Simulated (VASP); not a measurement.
# Cu2O (Cuprite): what each functional gives, and what it costs, part 4 of 6

How far up the ladder of functionals must one climb to get the gap of Cu2O (Cuprite) right? The start is a cell from a database of measured crystal structures.

VASP 6.6.1, plane waves and PAW; the level of theory is named at each step.

So far, least gap on mesh and path (eV): step 2 (bands, level LDA) 0.531; step 4 (bands, level PBE) 0.525; step 5 (bands, level r2SCAN) 0.752; step 6 (bands, level TB-mBJ) 0.788; step 7 (bands, level LAK) 0.919.

## 9. Bands with HSE06

This step: HSE06; plane waves and PAW (Cu, O) (VASP 6.6.1).

HSE06 mixes in a quarter of exact exchange at short range, at far higher cost; in semiconductors this cures much of the gap error, while metals seldom gain.

Contents of INCAR:

```
SYSTEM = Cu2O
PREC = Accurate
ENCUT = 520
EDIFF = 1E-06
NELM = 100
ISMEAR = 0
SIGMA = 0.02
LREAL = .FALSE.
ALGO = Normal
LHFCALC = .TRUE.
AEXX = 0.25
GGA = PE
HFSCREEN = 0.2
LASPH = .TRUE.
NBANDS = 34
PRECFOCK = Fast
LORBIT = 11
LWAVE = .FALSE.
LCHARG = .FALSE.
KPAR = 2
```

Contents of POSCAR:

```
Cu2O
1.0
    4.2685000000      0.0000000000      0.0000000000
    0.0000000000      4.2685000000      0.0000000000
    0.0000000000      0.0000000000      4.2685000000
Cu O
4 2
Direct
    0.2500000000      0.2500000000      0.2500000000
    0.2500000000      0.7500000000      0.7500000000
    0.7500000000      0.7500000000      0.2500000000
    0.7500000000      0.2500000000      0.7500000000
    0.0000000000      0.0000000000      0.0000000000
    0.5000000000      0.5000000000      0.5000000000
```

Contents of KPOINTS:

```
Automatic mesh
0
Gamma
3 3 3
0 0 0
```

Contents of KPOINTS_OPT:

```
Line mode
6
Line-mode
Reciprocal
  0.00000000   0.00000000   0.00000000 GAMMA
  0.00000000   0.50000000   0.00000000 X

  0.00000000   0.50000000   0.00000000 X
  0.50000000   0.50000000   0.00000000 M

  0.50000000   0.50000000   0.00000000 M
  0.00000000   0.00000000   0.00000000 GAMMA

  0.00000000   0.00000000   0.00000000 GAMMA
  0.50000000   0.50000000   0.50000000 R

  0.50000000   0.50000000   0.50000000 R
  0.00000000   0.50000000   0.00000000 X

  0.50000000   0.50000000   0.00000000 M
  0.50000000   0.50000000   0.50000000 R
```

Potentials, in the order of the species: Cu and O (PBE family, release 64).

The WAVECAR or CHGCAR of an earlier step is read.

Run with:

```sh
> mpirun -np 8 vasp_std
```

Numbers of over 12 decimals in the logs are rounded to 6 here.

What it wrote:

```text
[banner, memory and clock lines left out]
running    8 mpi-ranks, on    1 nodes
[...]
|                                                                             |
|           W    W    AA    RRRRR   N    N  II  N    N   GGGG   !!!           |
|           W    W   A  A   R    R  NN   N  II  NN   N  G    G  !!!           |
|           W    W  A    A  R    R  N N  N  II  N N  N  G       !!!           |
|           W WW W  AAAAAA  RRRRR   N  N N  II  N  N N  G  GGG   !            |
|           WW  WW  A    A  R   R   N   NN  II  N   NN  G    G                |
|           W    W  A    A  R    R  N    N  II  N    N   GGGG   !!!           |
|                                                                             |
|     For optimal performance we recommend to set                             |
|       NCORE = 2 up to number-of-cores-per-socket                            |
|     NCORE specifies how many cores store one orbital (NPAR=cpu/NCORE).      |
|     This setting can greatly improve the performance of VASP for DFT.       |
[...]
1 F= -.31705229E+02 E0= -.31705229E+02  d E =-.191343E-32
 Start KPOINTS_OPT (optional k-point list driver)
k-point batch [1-4\36]
       N       E                     dE             ncg
DAV:   1     0.242043998152E+04    0.14200E+04      288
DAV:   2     0.197142500292E+03   -0.22233E+04      288
DAV:   3    -0.189584909120E+03   -0.38673E+03      380
DAV:   4    -0.224709852916E+03   -0.35125E+02      420
DAV:   5    -0.225674543846E+03   -0.96469E+00      448
DAV:   6    -0.225684614053E+03   -0.10070E-01      432
DAV:   7    -0.225684744525E+03   -0.13047E-03      424
DAV:   8    -0.225684748431E+03   -0.39069E-05      304
DAV:   9    -0.225684748591E+03   -0.15934E-06      264
[...]
k-point batch [33-36\36]
       N       E                     dE             ncg
DAV:   1     0.236817502561E+04   -0.55619E+04      288
DAV:   2     0.147197695053E+03   -0.22210E+04      292
DAV:   3    -0.202812547201E+03   -0.35001E+03      376
DAV:   4    -0.233242028420E+03   -0.30429E+02      396
DAV:   5    -0.233997640296E+03   -0.75561E+00      352
DAV:   6    -0.234008947253E+03   -0.11307E-01      360
DAV:   7    -0.234009245401E+03   -0.29815E-03      352
DAV:   8    -0.234009259967E+03   -0.14566E-04      300
DAV:   9    -0.234009260304E+03   -0.33639E-06      180
```

Run time: 3 min. Hardware: 8 MPI ranks of Intel Xeon 6975P-C (Granite Rapids), shared host; peak memory 2.1 GiB.

OUTCAR, selected parts (step 9):

```text
 POSITION                                       TOTAL-FORCE (eV/Angst)
 -----------------------------------------------------------------------------------
      1.06713      1.06713      1.06713         0.000000      0.000000     -0.000000
      1.06713      3.20138      3.20138         0.000000     -0.000000     -0.000000
      3.20138      3.20138      1.06713         0.000000      0.000000     -0.000000
      3.20138      1.06713      3.20138        -0.000000     -0.000000      0.000000
      0.00000      0.00000      0.00000        -0.000000      0.000000      0.000000
      2.13425      2.13425      2.13425        -0.000000     -0.000000      0.000000
 -----------------------------------------------------------------------------------
    total drift:                                0.000228     -0.000003      0.000128

  FREE ENERGIE OF THE ION-ELECTRON SYSTEM (eV)
  ---------------------------------------------------
  free  energy   TOTEN  =       -31.7052289951 eV

  energy  without entropy=      -31.7052289951  energy(sigma->0) =      -31.70522900

[... 1 part as in an earlier step ...]

[... 2 further parts left out ...]
[key lines of the parts left out:]
E-fermi :   3.8529
```

The k-mesh is coarse for exact exchange; levels may shift by about 0.1 eV on a finer one.

The electronic bands at the labelled points (eV, zero at the valence-band top; v1 is the highest filled band, c1 the lowest empty one):

```csv
point,v4,v3,v2,v1,c1,c2,c3,c4
Γ,-2.25,0.00,0.00,0.00,2.04,2.56,2.56,10.09
0.40 of the way,-2.27,-1.08,-0.09,-0.09,2.41,3.16,3.67,9.28
X,-1.71,-1.71,-0.31,-0.31,3.85,3.85,5.68,5.68
0.60 of the way,-1.77,-1.77,-0.56,-0.56,3.69,3.69,5.48,5.48
M,-1.73,-1.73,-0.68,-0.68,3.40,3.40,5.53,5.53
0.60 of the way,-2.13,-1.23,-0.52,-0.16,2.72,3.73,4.20,7.87
Γ,-2.25,0.00,0.00,0.00,2.04,2.56,2.56,10.09
0.60 of the way,-1.71,-1.01,-1.01,-0.59,3.75,4.63,4.63,5.90
R,-0.90,-0.76,-0.76,-0.76,3.87,3.87,3.87,6.81
0.60 of the way,-1.88,-1.57,-0.59,-0.52,3.84,4.30,4.77,6.09
X,-1.71,-1.71,-0.31,-0.31,3.85,3.85,5.68,5.68
jump to M,-1.73,-1.73,-0.68,-0.68,3.40,3.40,5.53,5.53
0.60 of the way,-1.10,-1.10,-0.81,-0.75,3.38,4.52,4.52,5.59
R,-0.90,-0.76,-0.76,-0.76,3.87,3.87,3.87,6.81
```

Of the projections kept (Cu, O), the largest for each band there; the rest of the weight can lie on other orbitals:

```csv
point,v4,v3,v2,v1,c1,c2,c3,c4
Γ,Cu 1.00,Cu 0.86,Cu 0.86,Cu 0.86,Cu 0.86,Cu 1.00,Cu 1.00,Cu 0.64
X,Cu 0.79,Cu 0.79,Cu 0.86,Cu 0.86,Cu 0.65,Cu 0.65,Cu 1.00,Cu 1.00
M,Cu 0.79,Cu 0.79,Cu 0.86,Cu 0.86,Cu 0.89,Cu 0.89,Cu 0.53,Cu 0.53
Γ,Cu 1.00,Cu 0.86,Cu 0.86,Cu 0.86,Cu 0.86,Cu 1.00,Cu 1.00,Cu 0.64
R,Cu 0.98,Cu 0.91,Cu 0.91,Cu 0.91,Cu 0.57,Cu 0.57,Cu 0.57,Cu 0.65
X,Cu 0.79,Cu 0.79,Cu 0.86,Cu 0.86,Cu 0.65,Cu 0.65,Cu 1.00,Cu 1.00
```

The gap is 2.04 eV, direct at Γ. Against LDA that is +1.50 eV; this run took 16 times the core time, on fewer points of the path. The direct gap lies -0.13 eV from the measured 2.17 eV.

(Part 4 of 6 ends here.)

[Lines on the potential files, build, host, timing and source positions are cut from VASP's logs without a mark.]

[Logs are printed without paths, hosts, clocks, repeated set-up lines and the standing remarks that a program may print on its own settings, such as how far it seeks lower states.]

[Hosts, paths, dates, database ids (printed as entryN), source tags and the programs' standing remarks are cut or masked in the printed files.]

[A measured line is paired with the nearest computed mode of its activity, which favours agreement.]

[In band tables of VASP the shares of atoms and orbitals are scaled to a sum of 1 inside the atoms' spheres.]
